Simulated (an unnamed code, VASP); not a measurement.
# Ga27P26O (O_P) in two plane-wave programs

Wanted: the spread between two codes on one cell, functional and k mesh. Of the first pair: The structure shown is the start of the unnamed-code relaxation below; VASP solves that cell, so the two are compared at the walk's first step.

Program: the unnamed code. Level of theory: plane waves, with VASP 6.6.1 beside it; r2SCAN. Results are calculated unless marked as measured.

## Step 1: The structure

The cell holds 54 atoms: 27 Ga, 26 P and 1 O. Cell: a = 11.565 Å, b = 11.565 Å, c = 11.565 Å, α = 60.0°, β = 60.0°, γ = 60.0°. It derives from GaP (GaP (F-43m)). Nearest the centre at fractional (0.583, 0.583, 0.250): O54 at 0.05 Å, Ga26 at 2.33 Å, Ga23 at 2.33 Å, Ga25 at 2.39 Å, Ga17 at 2.41 Å, P45 at 3.81 Å, P48 at 3.81 Å, P42 at 3.83 Å. The cell carries charge −1.

As a file:

```xyz
54
Lattice="0.0000 8.1774 8.1774 8.1774 0.0000 8.1774 8.1774 8.1774 0.0000" Properties=species:S:1:pos:R:3 pbc="T T T"
Ga    8.1444    8.1444    0.0170
Ga   10.8664    2.7590    8.1844
Ga    5.4420   13.5854    8.2004
Ga    2.7590    0.0330    2.7450
Ga    5.4870   10.8684   10.8994
Ga    8.1680   13.6484   10.8574
Ga   13.6314    8.1834    5.5010
Ga    8.2240   10.9164   13.6434
Ga   10.9030   13.5914   13.5964
Ga    8.1834    2.7700   10.9254
Ga   10.9124    5.4970   10.9214
Ga   13.6304    8.2050   10.8614
Ga   10.8674   10.9044    5.4860
Ga    5.4060    5.4600    5.4320
Ga    8.2100    8.1630    5.4870
Ga   13.5794   10.8944    8.1760
Ga    8.2040    5.4170    8.1530
Ga   10.8620    8.1510    8.1860
Ga   16.3259   13.6124   13.5924
Ga    2.6980    8.1890    5.4910
Ga   13.6284   10.9490   13.6494
Ga   10.9284   13.6314    8.2210
Ga    5.4350    8.1370    8.2010
Ga    8.1620   10.8560    8.1850
Ga   13.5984   13.5934   10.8860
Ga    8.1760    8.1270   10.9020
Ga   10.9230   10.8570   10.9030
P     4.0860    4.0390    4.0830
P     6.7900    6.7950    4.1270
P     9.5650    9.5030    4.0680
P     6.8470    4.0510    6.8100
P     9.5300    6.8630    6.8160
P    12.2550    9.5620    6.7710
P     9.5660    4.0880    9.4980
P    12.2650    6.8150    9.4900
P    14.9760    9.4930    9.5370
P     4.1310    6.8190    6.7880
P     6.7940    9.5780    6.8390
P     9.4940   12.2520    6.8010
P     9.5270    9.5440    9.5880
P    12.2160   12.2640    9.5360
P     9.5080    6.8530   12.2690
P    12.3020    9.5090   12.2800
P    14.9690   12.2590   12.3100
P     4.1350    9.5240    9.5310
P     6.8160   12.2460    9.4940
P     9.5450   15.0420    9.5420
P     6.7880    9.5180   12.2300
P     9.5340   12.2190   12.2520
P    12.2280   15.0120   12.2910
P     9.5670    9.5270   15.0320
P    12.2720   12.2230   14.9680
P    14.9810   15.0280   14.9590
O     6.8410    6.8530    9.5220
```

## Step 2: unnamed code: relaxation, r2SCAN

The unnamed code runs on its PAW soft_1 files.

The two programs are compared at the cell with which this relaxation starts, whose forces are those of its first step.

The input, input.yaml:

```yaml
crystal:
  lattice:
    - [0.0, 2.7258125, 2.7258125]
    - [2.7258125, 0.0, 2.7258125]
    - [2.7258125, 2.7258125, 0.0]
  atoms:
    - { symbol: Ga, position: [0.0, 0.0, 0.0] }
    - { symbol: P, position: [0.75, 0.75, 0.75] }
  supercell: [3, 3, 3]
  defects: [{ substitution: { at: 25, symbol: O } }]
total_charge: -1
basis:
  ecutwfc: 500
  xc_grid: 2
hamiltonian:
  xc: r2scan
  pseudopotentials: { kind: paw, paw: { folder: soft_1 } }
kpoints:
  mp_grid: { grid: [2, 2, 2], shift: [0.5, 0.5, 0.5] }
scf:
  occupations: { method: fixed }
  max_iter: 80
output:
  forces: true
  charged_corrections:
    epsilon: 10.68
    static_epsilon: 12.72
    defect_position: [0.583333, 0.583333, 0.25]
relax:
  f_tol: 0.02
  max_steps: 60
  random_displacement: { amplitude: 0.05, seed: 319 }
checkpoint:
  write: "../qm1.relax.run"
  compress: false
  write_wavefunctions: true
  write_every: 100000
```

Run with:

```console
dft run input.yaml --threads 32 --pin off --max-ram 84787MiB --backend cuda --events-out ev --progress --plain --runs-dir out --max-vram 78GiB
```

Numbers of over 12 decimals in the logs are rounded to 6 here.

The program printed:

```text
Engine: dft, aarch64-unknown-linux-gnu
Pseudopotentials: kind: paw
Pseudopotential: Ga, paw, valence charge 13, recommended cutoff 500 eV (meta_gga), soft_1/Ga.paw
Pseudopotential: P, paw, valence charge 5, recommended cutoff 500 eV (meta_gga), soft_1/P.paw
Pseudopotential: O, paw, valence charge 6, recommended cutoff 500 eV (meta_gga), soft_1/O.paw
Functional definition: r2SCAN
  parameter k0 = 0.174
  parameter k1 = 0.065
  parameter a1 = 4.9479
  exchange = r2scan_x(k0 = k0, k1 = k1, a1 = a1)
  correlation = r2scan_c
[...]
Crystal: 54 atoms, lattice volume = 1093.658 Å³
Basis set: ecut = 500 eV, 27725 PW (Γ), exchange–correlation on 180×180×180 points (8 copies of the dense FFT grid, shifted against one another)
Bands: 298, of which v1, the nominal top of the filled ones, is band 244 counted from 1 (243 counted from 0)
Symmetry: 1 space group operations
k-points: 4 of 8 (time reversal used)
Non-local potential: Ga, projectors of the file, l = 0: 2, l = 1: 2, l = 2: 3, l = 3: 1
Non-local potential: P, projectors of the file, l = 0: 2, l = 1: 2, l = 2: 1
Non-local potential: O, projectors of the file, l = 0: 2, l = 1: 2, l = 2: 1
PAW form: soft (Blöchl's): semilocal exchange-correlation on the pseudo side does not see the compensation charge
PAW frozen core: Ga, regenerated for the run's functional (the file was generated under x = pbe(κ = 0.804, μ = 0.219515), c = pbe(β = 0.066725))
PAW frozen core: P, regenerated for the run's functional (the file was generated under x = pbe(κ = 0.804, μ = 0.219515), c = pbe(β = 0.066725))
PAW frozen core: O, regenerated for the run's functional (the file was generated under x = pbe(κ = 0.804, μ = 0.219515), c = pbe(β = 0.066725))
PAW one-centre angular grid: Ga, 590 points (default); XC on 160 Gauss nodes
PAW one-centre angular grid: P, 302 points (default); XC on 160 Gauss nodes
PAW one-centre angular grid: O, 302 points (default); XC on 160 Gauss nodes
Initial density: superposition of atomic densities (chi_scale 0.1, normalization cell, long waves kept (reshape's long-wave potential 0.40 eV rms))
Initial wavefunctions: pseudopotential atomic-orbital guess
[...]
Functional: x = r2scan, c = r2scan; τ floored in thin density (d = 2e-4 eV/Å³)
SCF iter   1: F=—  HF=-122667.009832 eV  |Δ(HF+E_count)|=         —  Δρ=7.09e-2  dr2=8.61e1  dr2_τ=1.91e0  Hψ=4389
preconditioner: auto → Resta (q_TF=auto, 2.385 Å⁻¹)  ε∞=4.0  [insulator: Δε(μ)=0.052 eV  Ē_g=14.368 eV  n_scr=258 (ndim 8)  ℏωp=24.8 eV  f_vac=0.000  ε∞_Penn≈4.0]
SCF iter   2: F=—  HF=-122665.482685 eV  |Δ(HF+E_count)|=    1.53e0  Δρ=5.75e-2  dr2=3.21e1  dr2_τ=3.98e0  Hψ=3446
[...]
SCF iter  10: F=-122660.324043 eV  HF=-122660.324047 eV  |Δ(HF+E_count)|=   2.08e-6  Δρ=1.30e-5  dr2=3.94e-6  dr2_τ=4.64e-8  Hψ=3808
SCF 1 converged in 10 iterations: F = -122660.324043 eV  dr2 = 3.94e-6
  greatest PAW one-centre occupation: 0.994 electrons in one spin orbital (limit 2), on the Ga atom at site 48 (counted from 0), in its partial waves of l = 2
relax step   1: F+E_penalty+E_count = -122660.32404339 eV  Δ(F+E_penalty+E_count) = +0.000e0 eV  max|allowed force component| = 1.541e0 eV/Å  Δτ_max = 0.0000 Å  (10 SCF iters, dr2 threshold 1.00e-5 eV, accepted)
[...]
relax step   2: F+E_penalty+E_count = -122661.86356976 eV  Δ(F+E_penalty+E_count) = -1.540e0 eV  max|allowed force component| = 6.067e-1 eV/Å  Δτ_max = 0.1979 Å  (7 SCF iters, dr2 threshold 1.00e-4 eV, accepted)
[...]
relax step   3: F+E_penalty+E_count = -122662.10156424 eV  Δ(F+E_penalty+E_count) = -2.380e-1 eV  max|allowed force component| = 9.505e-2 eV/Å  Δτ_max = 0.0818 Å  (7 SCF iters, dr2 threshold 2.30e-5 eV, accepted)
[...]
relax step  14: F+E_penalty+E_count = -122662.17604499 eV  Δ(F+E_penalty+E_count) = -1.029e-2 eV  max|allowed force component| = 1.440e-2 eV/Å  Δτ_max = 0.0478 Å  (8 SCF iters, accepted)
[...]
NSCF: frozen V_eff on 4 k-points
the band table was solved once a step of the walk had ended and its energy, with any forces and stress, was formed, with the checks that follow a solve (5663 applications of the Hamiltonian). They found nothing against the state; the energy, forces and stress were not computed again (output.eigenvalues in the input reference)
[...]
iter 1 solved again at ethr=1.03e-11 eV; its pass at ethr=3.10e-3 eV (dr2=5.04e-8 eV) is discarded
SCF iter   1: F=—  HF=-122662.176045 eV  |Δ(HF+E_count)|=         —  Δρ=2.14e-6  dr2=5.05e-8  dr2_τ=2.10e-9  Hψ=4288
[...]
SCF iter   2: F=-122662.176045 eV  HF=-122662.176045 eV  |Δ(HF+E_count)|=   6.30e-9  Δρ=1.14e-6  dr2=1.72e-8  dr2_τ=3.69e-10  Hψ=3612
SCF 15 converged in 2 iterations: F = -122662.176045 eV  dr2 = 1.72e-8
[...]
NSCF: frozen V_eff on 4 k-points
the band table was solved once a step of the walk had ended and its energy, with any forces and stress, was formed, with the checks that follow a solve (4231 applications of the Hamiltonian). They found nothing against the state; the energy, forces and stress were not computed again (output.eigenvalues in the input reference)
SCF converged after 2 iterations
Free energy (F): -122662.176045 eV
Harris-Foulkes:  -122662.176045 eV  (|F-HF|=6.66e-9)
Internal energy: -122662.176045 eV  (E = F + TS)
E sigma→0 (E₀):  -122662.176045 eV
Fermi energy:    7.756403 eV
--- Per-component energies (eV) ---
  E_band       = -1894.376163
  E_kinetic    = 4962.751452
  E_local      = -45937.212738  (includes V_loc(G=0)·N_el)
  E_nonlocal   = -1574.923229
  E_hartree    = 27757.751973
  E_xc         = -3400.378980
  E_vxc        = -3365.866043  (∫ρ·V_xc dr)
  E_paw        = -69069.363903  (= ΣΔE_a)
  E_vpaw       = -11658.052948  (= ΣTr[D̂ρ^β])
  E_aug_tail   = 0.001108  (compensation charges beyond the density's cutoff)
  E_vtau       = 163.422770  (kinetic-family band-sum trace: ∫τ·v_τ [+ j·A + Jᵃ·Aᵃ] dr)
  E_ewald      = -35380.775126
  E_core_change = -20.026603  (= ΣΔE_core)
  E_smearing   = -0.000000  (= −TS)
  E_closure    = -0.000000  (closes the sum)
  E_deformation_potential = -13.328691  (in the stress; not in F)
  Σ components = -122662.176045   (vs F -122662.176045, Δ=0.00e0)
--- Forces (eV/Å), atoms counted from 1 ---
  atom   1  Ga     0.00213170     0.00009354    -0.00292692
  atom   2  P      0.00297906     0.00020910    -0.00224040
  atom   3  Ga    -0.00408007    -0.00220387     0.00136349
  atom   4  P     -0.00091021    -0.00125365    -0.00030731
  atom   5  Ga     0.00143980     0.00014450    -0.00079980
  atom   6  P     -0.00057098    -0.00153685     0.00089843
  [... 48 more lines of this table ...]
  max |Σ_I F_I| component: 8.72e-4 eV/Å
--- Charged-cell corrections in eV (Makov–Payne, q = -1.000 e, ε = 12.720) ---
  F (periodic)     = -122662.176045  (uncorrected; the corrections below are reported, never added to it)
  E_corr1          = +0.158677  (monopole, q²α_M/2εL)
  F Makov-Payne    = -122662.017368  (F + E_corr1; no measured alignment; for a localised charge, not one spread in a band: unchecked)
  no potential alignment in this run, which stands beside a crystal: run the host's input off dft write-host-input, and read the two finished runs by dft place-levels (neither reads a slab, a wire or a sheet, whose cell leaves a vacuum)
--- Band table (eV) ---
  k-point 0: bands = ["-13.0965", "-8.4014", "-8.4007", "-8.3957", "-8.3818", "-8.3779", "-8.3778", "-8.3675", "-8.3594", "-8.3571", "-8.3568", "-8.3459", "-8.3459", "-8.3407", "-8.3380", "-8.3357", "
  k-point 1: bands = ["-13.0965", "-8.4045", "-8.4009", "-8.3920", "-8.3844", "-8.3756", "-8.3752", "-8.3695", "-8.3592", "-8.3569", "-8.3537", "-8.3477", "-8.3448", "-8.3447", "-8.3401", "-8.3350", "
  k-point 2: bands = ["-13.0965", "-8.4042", "-8.4014", "-8.3920", "-8.3844", "-8.3755", "-8.3752", "-8.3694", "-8.3592", "-8.3570", "-8.3534", "-8.3477", "-8.3450", "-8.3446", "-8.3406", "-8.3349", "
  k-point 3: bands = ["-13.0965", "-8.4042", "-8.4014", "-8.3920", "-8.3844", "-8.3755", "-8.3753", "-8.3694", "-8.3592", "-8.3570", "-8.3535", "-8.3478", "-8.3449", "-8.3446", "-8.3407", "-8.3348", "
--- Relaxed structure (14 steps of the walk, 12 accepted, 0 SCFs on fresh bases) ---
  F+E_penalty+E_count = -122662.17604499 eV   max|allowed force component| = 1.440e-2 eV/Å
  atoms:
    - { symbol: Ga, position: [0.000304889, 0.000513274, 0.000396512] }
    - { symbol: P, position: [0.249158, 0.249385, 0.249956] }
    - { symbol: Ga, position: [0.00170943, 0.00185223, 0.333026] }
    - { symbol: P, position: [0.250768, 0.250971, 0.582591] }
    - { symbol: Ga, position: [0.00107277, 0.00124115, 0.667230] }
    - { symbol: P, position: [0.250160, 0.250371, 0.916317] }
  [... 48 more lines of this table ...]
```

The job ended after 22 s (1 × NVIDIA GB200 (shared by up to 2 runs) with 32 threads of Arm Neoverse V2, shared host; peak memory 3.1 GiB).

Reading the cycles: dr2 is the Hartree energy of the density residual (eV), the measure of convergence; HF is the Harris–Foulkes estimate of the energy, which meets the free energy F at convergence.

## Step 3: VASP: single point, r2SCAN, start cell, pair 1

The same cell, functional and mesh now go to VASP, with its own data sets.

Lines of VASP's logs that name or quote its potential files are left out.

The input, INCAR:

```
SYSTEM = Ga27P26O
PREC = Accurate
ENCUT = 580
EDIFF = 1E-06
NELM = 120
ISMEAR = 0
SIGMA = 0.01
LREAL = Auto
ALGO = Normal
METAGGA = R2SCAN
LASPH = .TRUE.
NELECT = 488
NBANDS = 283
LORBIT = 11
LWAVE = .FALSE.
LCHARG = .FALSE.
ISIF = 2
ISYM = 0
GGA_COMPAT = .FALSE.
EFERMI = MIDGAP
LMIXTAU = .TRUE.
```

The input, POSCAR:

```
Ga27P26O
1.0
    0.0000000000      8.1774375000      8.1774375000
    8.1774375000      0.0000000000      8.1774375000
    8.1774375000      8.1774375000      0.0000000000
Ga P O
27 26 1
Direct
    0.0010394454      0.0010394454      0.9949250606
    0.0047080763      0.9961479375      0.3326836799
    0.9993274177      0.0034851994      0.6620044482
    0.0011617331      0.3345179954      0.0028737609
    0.9954753552      0.3373917563      0.3336008377
    0.9989605546      0.3287704736      0.6700754362
    0.0032406240      0.6694639977      0.9974931022
    0.9988382669      0.6695862854      0.3361077355
    0.9957199306      0.6669570999      0.6663456615
    0.3370248932      0.9990216984      0.0017120278
    0.3366580301      0.9988994107      0.3355574408
    0.3323779607      0.9958422183      0.6709925940
    0.3376974755      0.3331728307      0.9957810745
    0.3354351531      0.3288316175      0.3322556730
    0.3326225361      0.3383700579      0.6656119353
    0.3357408724      0.6640833391      0.9965148006
    0.3280978913      0.6689137031      0.3343345639
    0.3347625708      0.6662845176      0.6620044482
    0.6651839283      0.9970039514      0.9994497054
    0.6714817447      0.0000000000      0.3299322068
    0.6707480186      0.9984102599      0.6681799769
    0.6679354015      0.3373917563      0.9990216984
    0.6666513807      0.3362300232      0.3284036105
    0.6651839283      0.3357408724      0.6623713113
    0.6653062160      0.6659176545      0.9970039514
    0.6635941883      0.6695862854      0.3302379260
    0.6626158867      0.6706868747      0.6650616406
    0.2467765727      0.2525240945      0.2471434358
    0.2526463822      0.2520349437      0.5782985196
    0.2449422573      0.2525240945      0.9171577282
    0.2454314081      0.5873478091      0.2499560529
    0.2536858276      0.5798271158      0.5855746375
    0.2493446144      0.5786653826      0.9199703452
    0.2457982712      0.9156902758      0.2541138346
    0.2470211481      0.9134890973      0.5863695076
    0.2478771620      0.9183806052      0.9129999465
    0.5793991088      0.2506897790      0.2544806977
    0.5883872546      0.2479383059      0.5828843082
    0.5844740483      0.2472045797      0.9137948165
    0.5872866653      0.5852077744      0.5798271158
    0.5860026445      0.5801328350      0.9137336727
    0.5878369599      0.9125107957      0.2502006283
    0.5800716912      0.9216212291      0.5827620205
    0.5869809460      0.9183806052      0.9121439326
    0.9122662203      0.2532578207      0.2524018068
    0.9125107957      0.2484886005      0.5850243429
    0.9195423383      0.2473268674      0.9199092014
    0.9147119743      0.5808665612      0.2492223267
    0.9133056657      0.5849631990      0.5809277050
    0.9217435168      0.5812945681      0.9140393919
    0.9166685774      0.9215600853      0.2483663128
    0.9122050765      0.9181971736      0.5825174451
    0.9175245913      0.9117770695      0.9202149206
    0.5829454520      0.5814779997      0.2550921361
```

The input, KPOINTS:

```
Points of the shifted mesh
8
Reciprocal
 0.2500000000  0.2500000000  0.2500000000 1
 0.2500000000  0.2500000000  0.7500000000 1
 0.2500000000  0.7500000000  0.2500000000 1
 0.2500000000  0.7500000000  0.7500000000 1
 0.7500000000  0.2500000000  0.2500000000 1
 0.7500000000  0.2500000000  0.7500000000 1
 0.7500000000  0.7500000000  0.2500000000 1
 0.7500000000  0.7500000000  0.7500000000 1
```

Potentials, in the order of the species: Ga_d, P and O (PBE family, release 64).

Run with:

```console
export OMP_NUM_THREADS=3
mpirun -np 1 vasp_std
```

The program printed:

```text
[banner, memory and clock lines left out]
running    1 mpi-ranks, on    1 nodes
[...]
Offloading initialized ...    1 GPUs detected
[...]
|                                                                             |
|               ----> ADVICE to this user running VASP <----                  |
|                                                                             |
|     You enforced a specific xc type in the INCAR file but a different       |
|     [... a line on the potential file left out ...]
|     I HOPE YOU KNOW WHAT YOU ARE DOING!                                     |
|                                                                             |

 LDA part: xc-table for (None), standard interpolation
 POSCAR, INCAR and KPOINTS ok, starting setup
[...]
entering main loop
       N       E                     dE             d eps       ncg     rms          rms(c)
DAV:   1     0.712188200419E+04    0.71219E+04   -0.20556E+05  4592   0.284E+03
DAV:   2     0.128483556032E+04   -0.58370E+04   -0.56686E+04  4528   0.832E+02
DAV:   3    -0.407186662119E+03   -0.16920E+04   -0.15906E+04  5484   0.280E+02
DAV:   4    -0.615681652684E+03   -0.20849E+03   -0.20273E+03  5310   0.918E+01
DAV:   5    -0.634775633735E+03   -0.19094E+02   -0.18961E+02  6920   0.281E+01BRMIX: very serious problems
 the old and the new charge density differ
 old charge density:   487.00000 new  488.00000
    0.265E+01
DAV:   6    -0.568808762137E+03    0.65967E+02   -0.25289E+01  6296   0.249E+01    0.168E+01
DAV:   7    -0.569037564350E+03   -0.22880E+00   -0.10096E+01  5280   0.807E+00    0.927E+00
DAV:   8    -0.569364049294E+03   -0.32648E+00   -0.25906E+00  5688   0.786E+00    0.287E+00
DAV:   9    -0.569312270391E+03    0.51779E-01   -0.48022E-01  6056   0.556E+00    0.121E+00
[...]
DAV:  20    -0.569299278944E+03   -0.31085E-05   -0.12328E-06  2848   0.140E-02    0.612E-03
DAV:  21    -0.569299276828E+03    0.21151E-05   -0.21566E-06  3136   0.676E-03    0.241E-03
DAV:  22    -0.569299276892E+03   -0.63770E-07   -0.12046E-06  2896   0.375E-03
   1 F= -.56929928E+03 E0= -.56929928E+03  d E =-.156277-114
```

From OUTCAR (step 3):

```text
  Total        5.2324722      4.8373505      4.6347455     -3.1140392     -0.6280008     -1.1254701
  in kB        7.6654175      7.0865758      6.7897656     -4.5619757     -0.9200026     -1.6487805
  external PRESSURE =       7.1805863 kB  Pullay stress =       0.0000000 kB

 POSITION                                       TOTAL-FORCE (eV/Angst)
 -----------------------------------------------------------------------------------
      8.14444      8.14444      0.01700         0.249457      0.276911     -0.317617
     10.86644      2.75900      8.18444         0.762776     -0.632102      0.023775
      5.44200     13.58544      8.20044         0.027520      0.304294     -0.651355
      2.75900      0.03300      2.74500         0.140131     -0.120128     -0.317295
      5.48700     10.86844     10.89944        -0.244321      0.230052     -0.149789
      8.16800     13.64844     10.85744        -0.021044     -0.156224      0.429717
     13.63144      8.18344      5.50100        -0.269173      0.229106     -0.835691
      8.22400     10.91644     13.64344        -0.473146     -0.651189     -0.167045
     10.90300     13.59144     13.59644        -0.209429      0.326097      0.231946
      8.18344      2.77000     10.92544         0.025062     -0.436895     -0.181425
     10.91244      5.49700     10.92144        -0.050448     -0.353290     -0.057988
     13.63044      8.20500     10.86144        -0.066376     -0.663214      0.525424
     10.86744     10.90444      5.48600        -0.021378     -0.019325     -0.508170
      5.40600      5.46000      5.43200         0.459113     -0.687973      0.143790
[...]
-----------------------------------------------------------------------------------
    total drift:                               -0.000698      0.021639      0.044479

  FREE ENERGIE OF THE ION-ELECTRON SYSTEM (eV)
  ---------------------------------------------------
  free  energy   TOTEN  =      -569.2992768922 eV

  energy  without entropy=     -569.2992768922  energy(sigma->0) =     -569.29927689

[... 2 further parts left out ...]
```

The run ends at a pressure of 0.72 GPa, with forces up to 2.0 eV/Å.

[end of part 1 of 2]

[Lines on the potential files, build, host, timing and source positions are cut from VASP's logs without a mark.]

[Logs are printed without paths, hosts, clocks, repeated set-up lines and the standing remarks that a program may print on its own settings, such as how far it seeks lower states.]

[Hosts, paths, dates, database ids (printed as entryN), source tags and the programs' standing remarks are cut or masked in the printed files.]

[VASP runs that did not converge can be left out without a line of their own.]
